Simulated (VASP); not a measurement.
# NaAl15N15 (a cell with a defect) in VASP: notebook

The runs below take NaAl15N15 (a cell with a defect) through single point, relaxation of the atoms, with PBE.

Everything below comes from runs of VASP 6.6.1. Logs are shortened: lines on timing, memory, paths and dates and some standing lists are left out, and cuts for length are marked.

### Step 1. The cell of the first run

The cell holds a defect, 31 atoms: a = 6.260 Å, b = 6.260 Å, c = 10.035 Å, α = 90.00°, β = 90.00°, γ = 120.00°.

### Step 2. Single point, PBE

Contents of INCAR:

```
PREC = Accurate
ENCUT = 520
EDIFF = 1E-6
ISMEAR = -1
SIGMA = 0.01
LREAL = Auto
LASPH = T
NELM = 80
ALGO = Normal
ISIF = 2
LWAVE = F
LCHARG = F
GGA = PE
NBANDS = 84
NELECT = 126.0
```

Contents of KPOINTS:

```
Automatic mesh
0
Gamma
  2 2 2
  0.5 0.5 0.5
```

Contents of POSCAR:

```
NaAl15N15
1.0
    6.2595139128      0.0000000578      0.0000000000
   -3.1297570064      5.4208980350      0.0000000000
    0.0000000000      0.0000000000     10.0348065929
Al Na N
15 1 15
Direct
    0.3306553447      0.1703779515      0.1847407434
    0.3312831049      0.1695511745      0.7599060968
    0.1586058518      0.3424593753      0.9939217692
    0.3341747645      0.6753687296      0.2511833916
    0.1441836760      0.7723337492      0.5150119459
    0.3348446230      0.6623882047      0.7537290264
    0.1565622418      0.8228069778      0.9986142416
    0.8260112391      0.1669714663      0.2511365701
    0.7287674629      0.3564264813      0.5150798586
    0.8385372873      0.1660738835      0.7537688252
    0.6781440884      0.3443881331      0.9986808103
    0.8294463252      0.6714339179      0.2516395340
    0.6605365016      0.8403837735      0.5044400936
    0.8284212327      0.6726643749      0.7532755981
    0.6638130207      0.8371086833      1.0031092308
    0.2016214176      0.2996984598      0.4845890290
    0.1626510310      0.3388975583      0.1903760147
    0.3317934522      0.1690416494      0.9570501144
    0.1699872890      0.3309403753      0.7095010016
    0.3463518430      0.6982961459      0.4343884954
    0.1590847508      0.8302524111      0.1895714067
    0.3328607178      0.6753089493      0.9425036561
    0.1682801887      0.8358822367      0.6948722750
    0.8029107401      0.1543714389      0.4343626438
    0.6707798572      0.3417004503      0.1895911281
    0.8255003140      0.1679764379      0.9424793366
    0.6651404568      0.3328353038      0.6948805677
    0.8299477106      0.6702238597      0.4444379134
    0.6664381067      0.8347277338      0.1901080588
    0.8284339152      0.6723470383      0.9399301913
    0.6661556875      0.8348668519      0.6930814922
```

Potentials or basis: VASP PAW PBE potentials, release 64 (Al, Na_pv, N).

Started as:

```bash
$ cat potpaw_PBE.64/Al/POTCAR potpaw_PBE.64/Na_pv/POTCAR potpaw_PBE.64/N/POTCAR > POTCAR
$ mpirun -np 1 vasp_std > vasp.out
```

OUTCAR:

```text
PREC = Accurate
   ENCUT = 520
   EDIFF = 1E-6
   ISMEAR = -1
   LREAL = Auto
   LASPH = T
   NELM = 80
   ISIF = 2
   GGA = PE
   NELECT = 126.0

 ion  position               nearest neighbor table
   1  0.331  0.170  0.185-  17 1.83  25 1.84  21 1.84  18 2.28  11 2.65   7 2.65   3 2.67   4 3.18
                             8 3.18  12 3.20  12 3.20   8 3.22   4 3.22
   2  0.331  0.170  0.760-  19 1.82  23 1.92  27 1.92  18 1.98   3 3.00   7 3.04  11 3.05  10 3.07
                             6 3.07  14 3.13  14 3.13   6 3.19  10 3.19   5 3.27   9 3.27
   3  0.159  0.342  0.994-  22 1.88  26 1.88  18 1.91  17 1.97   1 2.67   6 2.97  10 2.97   2 3.00
                             7 3.01  11 3.01  15 3.13  15 3.13   8 3.15   4 3.15  11 3.25   7 3.25
   4  0.334  0.675  0.251-  20 1.84  21 1.89  29 1.90  17 1.92  15 3.06   8 3.08   5 3.08   7 3.09
                            13 3.10  12 3.11  12 3.15   3 3.15   1 3.18   8 3.18   1 3.22
   5  0.144  0.772  0.515-  20 1.75  23 1.84  28 1.88   9 2.60   6 2.91  14 2.96  13 3.04   4 3.08
                            12 3.17  13 3.26   2 3.27
   6  0.335  0.662  0.754-  19 1.85  22 1.90  31 1.90  23 1.94   5 2.91   3 2.97  14 3.06  13 3.06
                             7 3.07  15 3.07   2 3.07  10 3.11  10 3.15   2 3.19  14 3.20
   7  0.157  0.823  0.999-  22 1.85  30 1.88  21 1.92  18 1.92   1 2.65  11 2.99   3 3.01  14 3.04
                             2 3.04   6 3.07   4 3.09  12 3.10  15 3.13  15 3.13   3 3.25  11 3.26
   8  0.826  0.167  0.251-  24 1.84  25 1.89  29 1.90  17 1.92  15 3.06   4 3.08   9 3.08  11 3.09
                            13 3.10  12 3.11  12 3.15   3 3.15   4 3.18   1 3.18   1 3.22
   9  0.729  0.356  0.515-  24 1.75  27 1.84  28 1.88   5 2.60  10 2.91  14 2.96  13 3.04   8 3.08
                            12 3.17  13 3.27   2 3.27
  10  0.839  0.166  0.754-  19 1.85  26 1.90  31 1.90  27 1.94   9 2.91   3 2.97  14 3.06  13 3.06
                            11 3.07  15 3.07   2 3.07   6 3.11   6 3.15   2 3.19  14 3.20
  11  0.678  0.344  0.999-  26 1.85  30 1.87  25 1.92  18 1.92   1 2.65   7 2.99   3 3.01  14 3.04
                             2 3.05  10 3.07   8 3.09  12 3.10  15 3.13  15 3.13   3 3.25   7 3.26
  12  0.829  0.671  0.252-  29 1.87  21 1.89  25 1.89  28 1.93  15 3.07  11 3.10   7 3.10   4 3.11
                             8 3.11  13 3.13   8 3.15   4 3.15   5 3.17   9 3.17   1 3.20   1 3.20
  13  0.661  0.840  0.504-  24 1.84  20 1.84  31 1.89  28 1.94   9 3.04   5 3.04   6 3.06  10 3.06
                            14 3.09   4 3.10   8 3.10  12 3.13   5 3.26   9 3.27
  14  0.828  0.673  0.753-  31 1.86  30 1.87  27 1.93  23 1.93   5 2.96   9 2.96   7 3.04  11 3.04
                            10 3.06   6 3.06  15 3.08  13 3.09   2 3.13   2 3.13   6 3.20  10 3.20
  15  0.664  0.837  0.003-  29 1.88  26 1.89  22 1.89  30 1.89   4 3.06   8 3.06  10 3.07  12 3.07
                             6 3.07  14 3.08  11 3.13   7 3.13   3 3.13   7 3.13  11 3.13   3 3.13
  16  0.202  0.300  0.485-  20 2.24  24 2.24  19 2.28
  17  0.163  0.339  0.190-   1 1.83   4 1.92   8 1.92   3 1.97
  18  0.332  0.169  0.957-   3 1.91   7 1.92  11 1.92   2 1.98   1 2.28
  19  0.170  0.331  0.710-   2 1.82   6 1.85  10 1.85  16 2.28
  20  0.346  0.698  0.434-   5 1.75   4 1.84  13 1.84  16 2.24
  21  0.159  0.830  0.190-   1 1.84  12 1.89   4 1.89   7 1.92
  22  0.333  0.675  0.943-   7 1.85   3 1.88  15 1.89   6 1.90
  23  0.168  0.836  0.695-   5 1.84   2 1.92  14 1.93   6 1.94
  24  0.803  0.154  0.434-   9 1.75   8 1.84  13 1.84  16 2.24
  25  0.671  0.342  0.190-   1 1.84  12 1.89   8 1.89  11 1.92
  26  0.826  0.168  0.942-  11 1.85   3 1.88  15 1.89  10 1.90
  27  0.665  0.333  0.695-   9 1.84   2 1.92  14 1.93  10 1.94
  28  0.830  0.670  0.444-   9 1.88   5 1.88  12 1.93  13 1.94
  29  0.666  0.835  0.190-  12 1.87  15 1.88   8 1.90   4 1.90
  30  0.828  0.672  0.940-  14 1.87  11 1.87   7 1.88  15 1.89
  31  0.666  0.835  0.693-  14 1.86  13 1.89  10 1.90   6 1.90

  LATTYP: Found a hexagonal cell.
 ALAT       =     6.2595139128
 C/A-ratio  =     1.6031287306

  Lattice vectors:

 A1 = (   6.2595139128,   0.0000000578,   0.0000000000)
 A2 = (  -3.1297570064,   5.4208980350,   0.0000000000)
 A3 = (   0.0000000000,   0.0000000000,  10.0348065929)

Analysis of symmetry for initial positions (statically):
=====================================================================
 Subroutine PRICEL returns:
 Original cell was already a primitive cell.

 Routine SETGRP: Setting up the symmetry group for a
 hexagonal supercell.

 Subroutine GETGRP returns: Found  1 space group operations
 (whereof  1 operations were pure point group operations)
 out of a pool of 24 trial point group operations.

The static configuration has the point symmetry C_1 .

Analysis of symmetry for dynamics (positions and initial velocities):
=====================================================================
 Subroutine PRICEL returns:
 Original cell was already a primitive cell.

[... 111 lines left out ...]

  Shift w.r.t. Gamma in fractional coordinates (k-lattice)
     0.500000000  0.500000000  0.500000000

 Subroutine IBZKPT returns following result:
 ===========================================

 Found     12 irreducible k-points:

 Following reciprocal coordinates:
            Coordinates               Weight
  0.250000  0.250000  0.250000      2.000000
 -0.250000  0.500000  0.250000      2.000000
  0.500000  0.250000  0.250000      2.000000
 -0.250000 -0.250000  0.250000      2.000000
  0.250000  0.500000  0.250000      2.000000
  0.500000 -0.250000  0.250000      2.000000
 -0.250000  0.250000  0.250000      2.000000
 -0.250000  0.000000  0.250000      2.000000
  0.000000 -0.250000  0.250000      2.000000
  0.250000 -0.250000  0.250000      2.000000
  0.250000  0.000000  0.250000      2.000000
  0.000000  0.250000  0.250000      2.000000
   k-points           NKPTS =     12   k-points in BZ     NKDIM =     12   number of bands    NBANDS=     84
   number of dos      NEDOS =    301   number of ions     NIONS =     31
   total plane-waves  NPLWV = 184320
   dimension x,y,z NGX =    48 NGY =   48 NGZ =   80
   dimension x,y,z NGXF=    96 NGYF=   96 NGZF=  160
   ions per type =              15   1  15
   NGX,Y,Z   is equivalent  to a cutoff of  12.75, 12.75, 13.25 a.u.
   NGXF,Y,Z  is equivalent  to a cutoff of  25.50, 25.50, 26.51 a.u.
 SYSTEM =  unknown system
   PREC   = accura    normal or accurate (medium, high low for compatibility)
   ISTART =      0    job   : 0-new  1-cont  2-samecut
   ICHARG =      2    charge: 1-file 2-atom 10-const
   ISPIN  =      1    spin polarized calculation?
   LNONCOLLINEAR =      F non collinear calculations
   LSORBIT =      F    spin-orbit coupling
   LASPH  =      T    aspherical Exc in radial PAW
   ENCUT  =  520.0 eV  38.22 Ry    6.18 a.u.  11.64 11.64 18.66*2*pi/ulx,y,z
   NELM   =     80;   NELMIN=  2; NELMDL= -5     # of ELM steps
   EDIFF  = 0.1E-05   stopping-criterion for ELM
   LREAL  =      T    real-space projection
   EDIFFG = 0.1E-04   stopping-criterion for IOM
   NSW    =      0    number of steps for IOM
   IBRION =     -1    ionic relax: 0-MD 1-quasi-New 2-CG
   NFREE  =      0    steps in history (QN), initial steepest desc. (CG)
   ISIF   =      2    stress and relaxation
   ISYM   =      2    0-nonsym 1-usesym 2-fastsym
   POTIM  = 0.5000    time-step for ionic-motion
   TEBEG  =    0.0;   TEEND  =   0.0 temperature during run
   PSTRESS=    0.0 pullay stress
   NELECT =     126.0000    total number of electrons
   NUPDOWN=      -1.0000    fix difference up-down
   EMIN   =  10.00;   EMAX   =-10.00  energy-range for DOS
   EFERMI =   0.00;   METHOD = LEGACY
   ISMEAR =    -1;   SIGMA  =   0.01  broadening in eV -4-tet -1-fermi 0-gaus
   EFERMI_NEDOS =   21; number of points for ismear=-14 and -15
   IALGO  =     38    algorithm
   IMIX   =      4    mixing-type and parameters
     AMIX     =   0.40;   BMIX     =  1.00
     AMIX_MAG =   1.60;   BMIX_MAG =  1.00
  volume/ion in A,a.u.               =      10.98        74.12
  Fermi-wavevector in a.u.,A,eV,Ry     =   1.175325  2.221043 18.794944  1.381389
  Thomas-Fermi vector in A             =   2.311708
   LORBIT       =      0    0 simple, 1 ext, 2 COOP (PROOUT), +10 PAW based schemes
   GGA     = PE    functional components
   LHFCALC =     F    Hartree Fock is set to
   AEXX    =    0.0000 exact exchange contribution
   IVDW    =     0    specifies the selected vdW correction
   LEPSILON=     F    determine dielectric tensor
   LRPA    =     F    only Hartree local field effects (RPA)
 non-spin polarized calculation
  energy-cutoff  :      520.00
  volume of cell :      340.50
 maximum number of plane-waves:      9165
 NGX is ok and might be reduce to    48
   NGX = 23   NGY = 23   NGZ = 37

 number of electron     125.9999999 magnetization

 Free energy of the ion-electron system (eV)
  ---------------------------------------------------
  ext. energy  EPLUGINS =         0.00000000
  ---------------------------------------------------
  free energy    TOTEN  =      -227.06823265 eV

  energy without entropy =     -227.06823265  energy(sigma->0) =     -227.06823265

 E-fermi :   6.5807     XC(G=0): -10.5722

 val. band max:        6.3359118560   @ k =   0.2500  -0.2500   0.2500
 cond. band min:       7.5871087883   @ k =  -0.2500   0.2500   0.2500
 fundamental gap:      1.2511969322
 Fermi energy:         6.5806916777

 k-point     1 :       0.2500    0.2500    0.2500
  band No.  band energies     occupation
      1     -16.0090      2.00000
      2     -15.9412      2.00000
      3     -15.9055      2.00000
      4      -9.0059      2.00000
      5      -8.6940      2.00000
      6      -8.4132      2.00000
[... 925 lines left out ...]
     74      11.8686      0.00000
     75      12.0575      0.00000
 [bands above 75 left out]

------------------------ aborting loop because EDIFF is reached ----------------------------------------

  FORCE on cell =-STRESS in cart. coord.  units (eV):
  Direction    XX          YY          ZZ          XY          YZ          ZX
  --------------------------------------------------------------------------------------
  -------------------------------------------------------------------------------------
  Total        1.4115533      3.0959487      1.3816386      1.3294927     -0.5626137      0.9177612
  in kB        6.6418187     14.5674483      6.5010601      6.2556966     -2.6472810      4.3183658
  external PRESSURE =       9.2367757 kB  Pullay stress =       0.0000000 kB

 VOLUME and BASIS-vectors are now :
 -----------------------------------------------------------------------------
  energy-cutoff  :      520.00
  volume of cell :      340.50
      direct lattice vectors                 reciprocal lattice vectors
     6.259513913  0.000000058  0.000000000     0.159756813  0.092235641  0.000000000
    -3.129757006  5.420898035  0.000000000    -0.000000002  0.184471279  0.000000000
     0.000000000  0.000000000 10.034806593     0.000000000  0.000000000  0.099653141

 POSITION                                       TOTAL-FORCE (eV/Angst)
 -----------------------------------------------------------------------------------
      1.53650      0.92360      1.85384         0.193703     -0.111952     -0.001342
      1.54302      0.91912      7.62551         0.160482     -0.079473     -0.125583
     -0.07902      1.85644      9.97381        -0.121912      0.052954     -0.101532
     -0.02197      3.66111      2.52058         0.112627     -0.044216     -0.067480
     -1.51470      4.18674      5.16805         0.014942      0.232720     -0.022361
      0.02285      3.59074      7.56353         0.104101     -0.047716     -0.112855
[... 23 lines left out ...]
      3.08131      3.64472      9.43202         0.220288     -0.117417      0.014637
      1.55688      4.52573      6.95494        -0.196823      0.109420     -0.008769
 -----------------------------------------------------------------------------------
    total drift:                               -0.010840     -0.004111      0.019076

  FREE ENERGIE OF THE ION-ELECTRON SYSTEM (eV)
  ---------------------------------------------------
  free  energy   TOTEN  =      -227.0682326478 eV

  energy  without entropy=     -227.0682326478  energy(sigma->0) =     -227.06823265
```

Run time: 11 min. Hardware: 1 thread of Intel Xeon Platinum 8259CL at 2.50GHz (Skylake/Cascade Lake), shared host; peak memory 0.54 GiB.

Results:

```yaml
Free_energy: -227.0682 eV
Largest_force: 0.398 eV/Å
```

Forces on the atoms (eV/Å):
```
Al   0.194 -0.112 -0.001
Al   0.160 -0.079 -0.126
Al  -0.122  0.053 -0.102
Al   0.113 -0.044 -0.067
Al   0.015  0.233 -0.022
Al   0.104 -0.048 -0.113
Al  -0.099  0.138 -0.055
Al   0.094 -0.076 -0.059
Al  -0.198 -0.137 -0.026
Al   0.089 -0.058 -0.116
Al  -0.167  0.003 -0.066
Al   0.092 -0.056 -0.082
Al  -0.137  0.068 -0.094
Al   0.138 -0.087 -0.078
Al  -0.146  0.083 -0.091
Na  -0.019  0.013 -0.074
N   -0.200  0.099  0.089
N    0.191 -0.104  0.235
N   -0.198  0.114  0.326
N    0.114 -0.112  0.003
N   -0.132  0.203 -0.071
N    0.190 -0.154  0.071
N   -0.163  0.059  0.166
N    0.157 -0.028 -0.001
N   -0.247  0.025 -0.073
N    0.243 -0.074  0.083
N   -0.128  0.095  0.171
N    0.176 -0.083  0.079
N   -0.138  0.076  0.088
N    0.220 -0.117  0.015
N   -0.197  0.109 -0.009
```

Caveat: the k points lie up to 0.58 Å⁻¹ apart; the cell carries a net charge on a neutralising background, which shifts energy and pressure; the cell is charged against a uniform background, so pressure and absolute levels hang on convention.

### Step 3. Relaxation of the atoms, PBE

Contents of INCAR:

```
ALGO = Normal
EDIFF = 1E-7
EDIFFG = -0.03
ENCUT = 520
GGA = PE
IBRION = 2
ISIF = 2
ISMEAR = 0
LASPH = T
LCHARG = F
LREAL = Auto
LWAVE = F
NELECT = 128.0
NELM = 60
NSW = 100
PREC = Accurate
SIGMA = 0.01
```

Contents of KPOINTS:

```
Automatic mesh
0
Gamma
  1 1 1
  0.25 0.25 0.25
```

Contents of POSCAR:

```
NaAl15N15
1.0
    6.2595139100      0.0000000600      0.0000000000
   -3.1297570100      5.4208980300      0.0000000000
    0.0000000000      0.0000000000     10.0348065900
Al Na N
15 1 15
Direct
    0.3333333300      0.1666666700      0.2496176900
    0.3333333300      0.1666666700      0.7496176900
    0.1666666700      0.3333333300      0.9996176900
    0.3333333300      0.6666666700      0.2496176900
    0.1666666700      0.8333333300      0.4996176900
    0.3333333300      0.6666666700      0.7496176900
    0.1666666700      0.8333333300      0.9996176900
    0.8333333300      0.1666666700      0.2496176900
    0.6666666700      0.3333333300      0.4996176900
    0.8333333300      0.1666666700      0.7496176900
    0.6666666700      0.3333333300      0.9996176900
    0.8333333300      0.6666666700      0.2496176900
    0.6666666700      0.8333333300      0.4996176900
    0.8333333300      0.6666666700      0.7496176900
    0.6666666700      0.8333333300      0.9996176900
    0.1666666700      0.3333333300      0.4996176900
    0.1666666700      0.3333333300      0.1903823100
    0.3333333300      0.1666666700      0.9403823100
    0.1666666700      0.3333333300      0.6903823100
    0.3333333300      0.6666666700      0.4403823100
    0.1666666700      0.8333333300      0.1903823100
    0.3333333300      0.6666666700      0.9403823100
    0.1666666700      0.8333333300      0.6903823100
    0.8333333300      0.1666666700      0.4403823100
    0.6666666700      0.3333333300      0.1903823100
    0.8333333300      0.1666666700      0.9403823100
    0.6666666700      0.3333333300      0.6903823100
    0.8333333300      0.6666666700      0.4403823100
    0.6666666700      0.8333333300      0.1903823100
    0.8333333300      0.6666666700      0.9403823100
    0.6666666700      0.8333333300      0.6903823100
```

Potentials or basis: VASP PAW PBE potentials, release 64 (Al, Na_pv, N).

Started as:

```bash
$ cat potpaw_PBE.64/Al/POTCAR potpaw_PBE.64/Na_pv/POTCAR potpaw_PBE.64/N/POTCAR > POTCAR
$ mpirun -np 1 vasp_std > vasp.out
```

Wall time 25 min (1 thread of Intel Xeon Platinum 8259CL at 2.50GHz (Skylake/Cascade Lake), shared host); peak memory 0.5 GiB.

The run converged. Its results:

| Quantity | Value |
| --- | --- |
| Free energy | -215.0101 eV |
| Energy gained by relaxing | 57.5 meV/atom |
| Ionic steps | 14 |
| Largest force after relaxing | 0.029 eV/Å |

Forces in eV/Å, atoms in the order of the input:
```
Al   0.017 -0.010  0.015
Al   0.010 -0.006 -0.018
Al   0.009 -0.005 -0.011
Al  -0.001 -0.003  0.024
Al  -0.007  0.002  0.008
Al  -0.006  0.016 -0.015
Al  -0.006 -0.003 -0.016
Al   0.002  0.003  0.024
Al  -0.005  0.005  0.008
Al  -0.017 -0.002 -0.015
Al   0.000  0.006 -0.016
Al   0.003 -0.001  0.010
Al   0.013 -0.007  0.014
Al  -0.024  0.014  0.008
Al  -0.002  0.001 -0.005
Na   0.011 -0.006  0.018
N    0.014 -0.008  0.004
N    0.010 -0.006 -0.015
N   -0.011  0.006  0.014
N    0.016 -0.008 -0.004
N   -0.002 -0.008 -0.011
N   -0.001  0.008 -0.003
N   -0.023 -0.003 -0.004
N    0.015 -0.010 -0.004
N    0.006  0.006 -0.011
N   -0.008 -0.003 -0.003
N   -0.009  0.021 -0.004
N    0.013 -0.008 -0.012
N    0.002 -0.001  0.008
N   -0.013  0.007  0.011
N   -0.007  0.004  0.000
```

The path:
| step | energy change (eV) | largest force (eV/Å) | pressure (GPa) |
| --- | --- | --- | --- |
| 1 | 0.0000 | 4.7104 | 7.01 |
| 2 | -1.2140 | 2.5068 | 8.21 |
| 3 | -1.5804 | 1.0326 | 7.22 |
| 4 | -1.7226 | 0.4490 | 7.10 |
| 5 | -1.7257 | 0.4691 | 7.10 |
| 6 | -1.7588 | 0.2937 | 7.05 |
| 7 | -1.7588 | 0.3047 | 7.05 |
| 8 | -1.7708 | 0.1556 | 7.05 |
| 9 | -1.7719 | 0.2088 | 7.06 |
| 10 | -1.7783 | 0.1014 | 6.99 |
| 11 | -1.7783 | 0.1017 | 6.99 |
| 12 | -1.7807 | 0.0697 | 6.99 |
| 13 | -1.7807 | 0.0672 | 6.99 |
| 14 | -1.7816 | 0.0291 | 7.00 |

Final structure:
```
CELL_PARAMETERS angstrom
6.25951 0.00000 0.00000
-3.12976 5.42090 0.00000
0.00000 0.00000 10.03481
ATOMIC_POSITIONS crystal
Al 0.33702 0.16298 0.25224
Al 0.33170 0.16830 0.75296
Al 0.16711 0.33289 0.99697
Al 0.33493 0.66769 0.25175
Al 0.16828 0.82797 0.49688
Al 0.33132 0.66356 0.75008
Al 0.16635 0.83292 0.00091
Al 0.83231 0.16507 0.25175
Al 0.67203 0.33172 0.49688
Al 0.83644 0.16868 0.75008
Al 0.66708 0.33365 0.00091
Al 0.83197 0.66803 0.25110
Al 0.65936 0.84064 0.49803
Al 0.83191 0.66809 0.74697
Al 0.66652 0.83348 0.99970
Na 0.18715 0.31285 0.49351
N 0.16883 0.33117 0.19073
N 0.33585 0.16415 0.94341
N 0.16719 0.33281 0.71189
N 0.34348 0.69400 0.43298
N 0.16389 0.83119 0.18934
N 0.33428 0.67022 0.94238
N 0.16715 0.83626 0.68869
N 0.80600 0.15652 0.43298
N 0.66881 0.33611 0.18934
N 0.82978 0.16572 0.94238
N 0.66374 0.33285 0.68869
N 0.82945 0.67055 0.44066
N 0.66789 0.83211 0.18683
N 0.83365 0.66635 0.93793
N 0.66519 0.83481 0.69067
```

Levels at points of the mesh, in eV from the Fermi level:
```csv
k point,band 60,band 61,band 62,band 63,band 64,band 65,band 66,band 67,band 68,band 69
"(0.25, 0.25, 0.25)",-1.93,-1.62,-1.36,-0.72,-0.07,2.43,3.04,4.18,4.52,4.79
```

Caveat: the k points lie up to 1.16 Å⁻¹ apart; the cell carries a net charge on a neutralising background, which shifts energy and pressure; the cell is charged against a uniform background, so pressure and absolute levels hang on convention.

[end of part 1 of 2]
